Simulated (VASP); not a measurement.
# ScZn (P4/mmm) in VASP: a series of runs, part 3 of 3

VASP 6.6.1. The steps go on from the part before.

### Step 5. Electric field gradients, PBEsol (zz strain of +1 %)

The input, INCAR:

```
SYSTEM = ScZn
ALGO = Normal
EDIFF = 1E-8
ENCUT = 400
GGA = PS
GGA_COMPAT = .False.
ISIF = 2
ISMEAR = -1
LASPH = .True.
LCHARG = .False.
LEFG = .True.
LREAL = .False.
LWAVE = .False.
NBANDS = 18
NELM = 120
PREC = Accurate
SIGMA = 0.03
```

The input, KPOINTS:

```
k-points
0
Gamma
  10 10 10
  0 0 0
```

The input, POSCAR:

```
ScZn
1.0
    3.3500000000      0.0000000000      0.0000000000
    0.0000000000      3.3500000000      0.0000000000
    0.0000000000      0.0000000000      3.3835000000
Sc Zn
1 1
Direct
    0.0000000000      0.0000000000      0.0000000000
    0.5000000000      0.5000000000      0.5000000000
```

Potentials or basis: VASP PAW PBE potentials, release 64 (Sc_sv, Zn).

Started as:

```bash
$ cat potpaw_PBE.64/Sc_sv/POTCAR potpaw_PBE.64/Zn/POTCAR > POTCAR
$ mpirun -np 1 vasp_std > vasp.out
```

OUTCAR:

```text
SYSTEM = ScZn
   EDIFF = 1E-8
   ENCUT = 400
   GGA = PS
   ISIF = 2
   ISMEAR = -1
   LASPH = .True.
   LREAL = .False.
   NELM = 120
   PREC = Accurate

 ion  position               nearest neighbor table
   1  0.000  0.000  0.000-   2 2.91   2 2.91   2 2.91   2 2.91   2 2.91   2 2.91   2 2.91   2 2.91

   2  0.500  0.500  0.500-   1 2.91   1 2.91   1 2.91   1 2.91   1 2.91   1 2.91   1 2.91   1 2.91

  LATTYP: Found a simple tetragonal cell.
 ALAT       =     3.3500000000
 C/A-ratio  =     1.0100000000

  Lattice vectors:

 A1 = (   3.3500000000,   0.0000000000,   0.0000000000)
 A2 = (   0.0000000000,   3.3500000000,   0.0000000000)
 A3 = (   0.0000000000,   0.0000000000,   3.3835000000)

Analysis of symmetry for initial positions (statically):
=====================================================================
 Subroutine PRICEL returns:
 Original cell was already a primitive cell.

 Routine SETGRP: Setting up the symmetry group for a
 simple tetragonal supercell.
[... 694 lines left out ...]
      direct lattice vectors                 reciprocal lattice vectors
     3.350000000  0.000000000  0.000000000     0.298507463  0.000000000  0.000000000
     0.000000000  3.350000000  0.000000000     0.000000000  0.298507463  0.000000000
     0.000000000  0.000000000  3.383500000     0.000000000  0.000000000  0.295551943

 POSITION                                       TOTAL-FORCE (eV/Angst)
 -----------------------------------------------------------------------------------
      0.00000      0.00000      0.00000         0.000000      0.000000      0.000000
      1.67500      1.67500      1.69175         0.000000      0.000000      0.000000
 -----------------------------------------------------------------------------------
    total drift:                                0.000000      0.000000     -0.000000

  FREE ENERGIE OF THE ION-ELECTRON SYSTEM (eV)
  ---------------------------------------------------
  free  energy   TOTEN  =        -8.9382941751 eV

  energy  without entropy=       -8.9323513149  energy(sigma->0) =       -8.93532274

 Electric field gradients (V/A^2)
---------------------------------------------------------------------
 ion       V_xx      V_yy      V_zz      V_xy      V_xz      V_yz
---------------------------------------------------------------------
   1      -0.084    -0.084     0.168    -0.000    -0.000     0.000
   2       0.033     0.033    -0.066    -0.000    -0.000    -0.000
---------------------------------------------------------------------

 Electric field gradients after diagonalization (V/A^2)
 (convention: |V_zz| > |V_xx| > |V_yy|)
----------------------------------------------------------------------
 ion       V_xx      V_yy      V_zz     asymmetry (V_yy - V_xx)/ V_zz
----------------------------------------------------------------------
   1      -0.084    -0.084     0.168       0.000
   2       0.033     0.033    -0.066       0.000
----------------------------------------------------------------------

           NMR quadrupolar parameters

 Cq : quadrupolar parameter    Cq=e*Q*V_zz/h
 eta: asymmetry parameters     (V_yy - V_xx)/ V_zz
 Q  : nuclear electric quadrupole moment in mb (millibarn)
----------------------------------------------------------------------
 ion       Cq(MHz)       eta       Q (mb)
----------------------------------------------------------------------
   1       0.000       0.000       1.000
   2      -0.000       0.000       1.000
----------------------------------------------------------------------
```

OSZICAR:

```text
N       E                     dE             d eps       ncg     rms          rms(c)
DAV:   1     0.132808268145E+03    0.13281E+03   -0.93465E+03  4608   0.130E+03
DAV:   2    -0.512597907571E+01   -0.13793E+03   -0.13608E+03  4568   0.356E+02
DAV:   3    -0.101170921830E+02   -0.49911E+01   -0.49560E+01  5982   0.810E+01
DAV:   4    -0.101863071784E+02   -0.69215E-01   -0.69158E-01  5924   0.879E+00
DAV:   5    -0.101881443685E+02   -0.18372E-02   -0.18372E-02  6186   0.136E+00    0.695E+00
DAV:   6    -0.902544219367E+01    0.11627E+01   -0.30129E+00  5892   0.222E+01    0.214E+00
DAV:   7    -0.895087597265E+01    0.74566E-01   -0.36759E-01  6012   0.510E+00    0.863E-01
DAV:   8    -0.894194829759E+01    0.89277E-02   -0.28424E-02  5932   0.231E+00    0.550E-01
DAV:   9    -0.893838284143E+01    0.35655E-02   -0.39417E-03  5554   0.776E-01    0.712E-02
DAV:  10    -0.893831486378E+01    0.67978E-04   -0.10833E-03  5952   0.351E-01    0.341E-02
DAV:  11    -0.893829552259E+01    0.19341E-04   -0.16406E-04  5908   0.119E-01    0.751E-03
DAV:  12    -0.893829418088E+01    0.13417E-05   -0.55640E-06  5900   0.289E-02    0.218E-03
DAV:  13    -0.893829418493E+01   -0.40541E-08   -0.69382E-07  6236   0.809E-03    0.889E-04
DAV:  14    -0.893829417513E+01    0.98003E-08   -0.50460E-08  4740   0.316E-03
   1 F= -.89382942E+01 E0= -.89353227E+01  d E =-.594286E-02
```

Run time: 28 s. Hardware: 1 thread of Intel Xeon (Emerald Rapids), shared host; peak memory 0.18 GiB.

Results:

```yaml
Free_energy: -8.9383 eV
Pressure: -4.1 GPa
Band_gap_on_the_k_mesh: zero (an odd number of electrons rules out a gap without spin polarisation)
Largest_electric_field_gradient_by_atom: Sc +0.17; Zn -0.07 V/Å²
```

Levels at points of the mesh, in eV from the Fermi level:
```csv
k point,band 9,band 10,band 11,band 12,band 13,band 14
"(0.00, 0.00, 0.00)",-6.83,-6.82,0.07,0.08,2.85,2.85
"(0.50, 0.00, 0.00)",-6.80,-4.38,-3.59,0.37,1.12,1.22
"(0.50, 0.50, 0.00)",-6.65,-3.50,-0.57,-0.57,0.25,2.04
"(0.00, 0.00, 0.50)",-6.80,-4.46,-3.63,0.34,1.23,1.23
"(0.50, 0.00, 0.50)",-6.66,-3.56,-0.63,-0.60,0.19,2.07
"(0.50, 0.50, 0.50)",-6.65,-1.66,-1.65,-1.65,0.72,3.61
```

Caveat: the cell differs from its parent crystal (zz strain of +1 %); the cell stands under tension; without QUAD_EFG the Cq values of the log hold for a quadrupole moment of 1 mb, not for the nuclei; the PAW data sets were made with another functional, which shifts forces and pressure a little.

### Step 6. Electric field gradients, PBEsol (zz strain of +2 %)

The input, INCAR:

```
PREC = Accurate ; ENCUT = 400
EDIFF = 1E-8 ; ISMEAR = -1
SIGMA = 0.03 ; LREAL = False
LASPH = True ; NELM = 120
ALGO = Normal ; ISIF = 2
LWAVE = False ; LCHARG = False
GGA = PS ; LEFG = True
NBANDS = 18 ; GGA_COMPAT = False
```

The input, KPOINTS:

```
Automatic mesh
0
Gamma
  10 10 10
```

POSCAR, as its differences from that of step 5:

```diff
@@ -4,3 +4,3 @@
     0.0000000000      3.3500000000      0.0000000000
-    0.0000000000      0.0000000000      3.3835000000
+    0.0000000000      0.0000000000      3.4170000000
 Sc Zn
```

Potentials or basis: VASP PAW PBE potentials, release 64 (Sc_sv, Zn).

Started as:

```bash
$ cat potpaw_PBE.64/Sc_sv/POTCAR potpaw_PBE.64/Zn/POTCAR > POTCAR
$ mpirun -np 1 vasp_std > vasp.out
```

OUTCAR:

```text
PREC = Accurate
   ENCUT = 400
   EDIFF = 1E-8
   ISMEAR = -1
   LREAL = False
   LASPH = True
   NELM = 120
   ISIF = 2
   GGA = PS

 ion  position               nearest neighbor table
   1  0.000  0.000  0.000-   2 2.92   2 2.92   2 2.92   2 2.92   2 2.92   2 2.92   2 2.92   2 2.92

   2  0.500  0.500  0.500-   1 2.92   1 2.92   1 2.92   1 2.92   1 2.92   1 2.92   1 2.92   1 2.92

  LATTYP: Found a simple tetragonal cell.
 ALAT       =     3.3500000000
 C/A-ratio  =     1.0200000000

  Lattice vectors:

[... 717 lines left out ...]
  FREE ENERGIE OF THE ION-ELECTRON SYSTEM (eV)
  ---------------------------------------------------
  free  energy   TOTEN  =        -8.9273919683 eV

  energy  without entropy=       -8.9210659971  energy(sigma->0) =       -8.92422898

 Electric field gradients (V/A^2)
---------------------------------------------------------------------
 ion       V_xx      V_yy      V_zz      V_xy      V_xz      V_yz
---------------------------------------------------------------------
   1      -0.133    -0.133     0.266     0.000    -0.000     0.000
   2       0.077     0.077    -0.153     0.000     0.000     0.000
---------------------------------------------------------------------

 Electric field gradients after diagonalization (V/A^2)
 (convention: |V_zz| > |V_xx| > |V_yy|)
----------------------------------------------------------------------
 ion       V_xx      V_yy      V_zz     asymmetry (V_yy - V_xx)/ V_zz
----------------------------------------------------------------------
   1      -0.133    -0.133     0.266       0.000
   2       0.077     0.077    -0.153       0.000
----------------------------------------------------------------------

           NMR quadrupolar parameters

 Cq : quadrupolar parameter    Cq=e*Q*V_zz/h
 eta: asymmetry parameters     (V_yy - V_xx)/ V_zz
 Q  : nuclear electric quadrupole moment in mb (millibarn)
----------------------------------------------------------------------
 ion       Cq(MHz)       eta       Q (mb)
----------------------------------------------------------------------
   1       0.001       0.000       1.000
   2      -0.000       0.000       1.000
----------------------------------------------------------------------
```

Wall time 30 s (1 thread of Intel Xeon (Emerald Rapids), shared host); peak memory 0.18 GiB.

What came out:

| Property | Result |
| --- | --- |
| Free energy | -8.9274 eV |
| Pressure | -4.7 GPa |
| Band gap on the k mesh | zero (an odd number of electrons rules out a gap without spin polarisation) |
| Largest electric field gradient by atom | Sc +0.27; Zn -0.15 V/Å² |

Caveat: the cell differs from its parent crystal (zz strain of +2 %); the cell stands under tension; without QUAD_EFG the Cq values of the log hold for a quadrupole moment of 1 mb, not for the nuclei; the PAW data sets were made with another functional, which shifts forces and pressure a little.

### Step 7. Overview

| cell | gap on the mesh (eV) | pressure (GPa) |
| --- | --- | --- |
| a = 3.350, b = 3.350, c = 3.283 Å, 2 atoms | none | -1.9 |
| a = 3.350, b = 3.350, c = 3.317 Å, 2 atoms | none | -2.7 |
| a = 3.350, b = 3.350, c = 3.384 Å, 2 atoms | none | -4.1 |
| a = 3.350, b = 3.350, c = 3.417 Å, 2 atoms | none | -4.7 |

Alike in all rows: task electric field gradients; level PBEsol; potentials or basis VASP PAW PBE potentials, release 64 (Sc_sv, Zn); no spin polarisation; k mesh 10 × 10 × 10; cutoff (eV) 400; smearing fermi-dirac 0.03 eV.

Caveats: the PAW data sets were made with another functional, which shifts forces and pressure a little; the cell stands under tension (at least some runs).

Absolute energies hang on the potentials; compare differences alone.
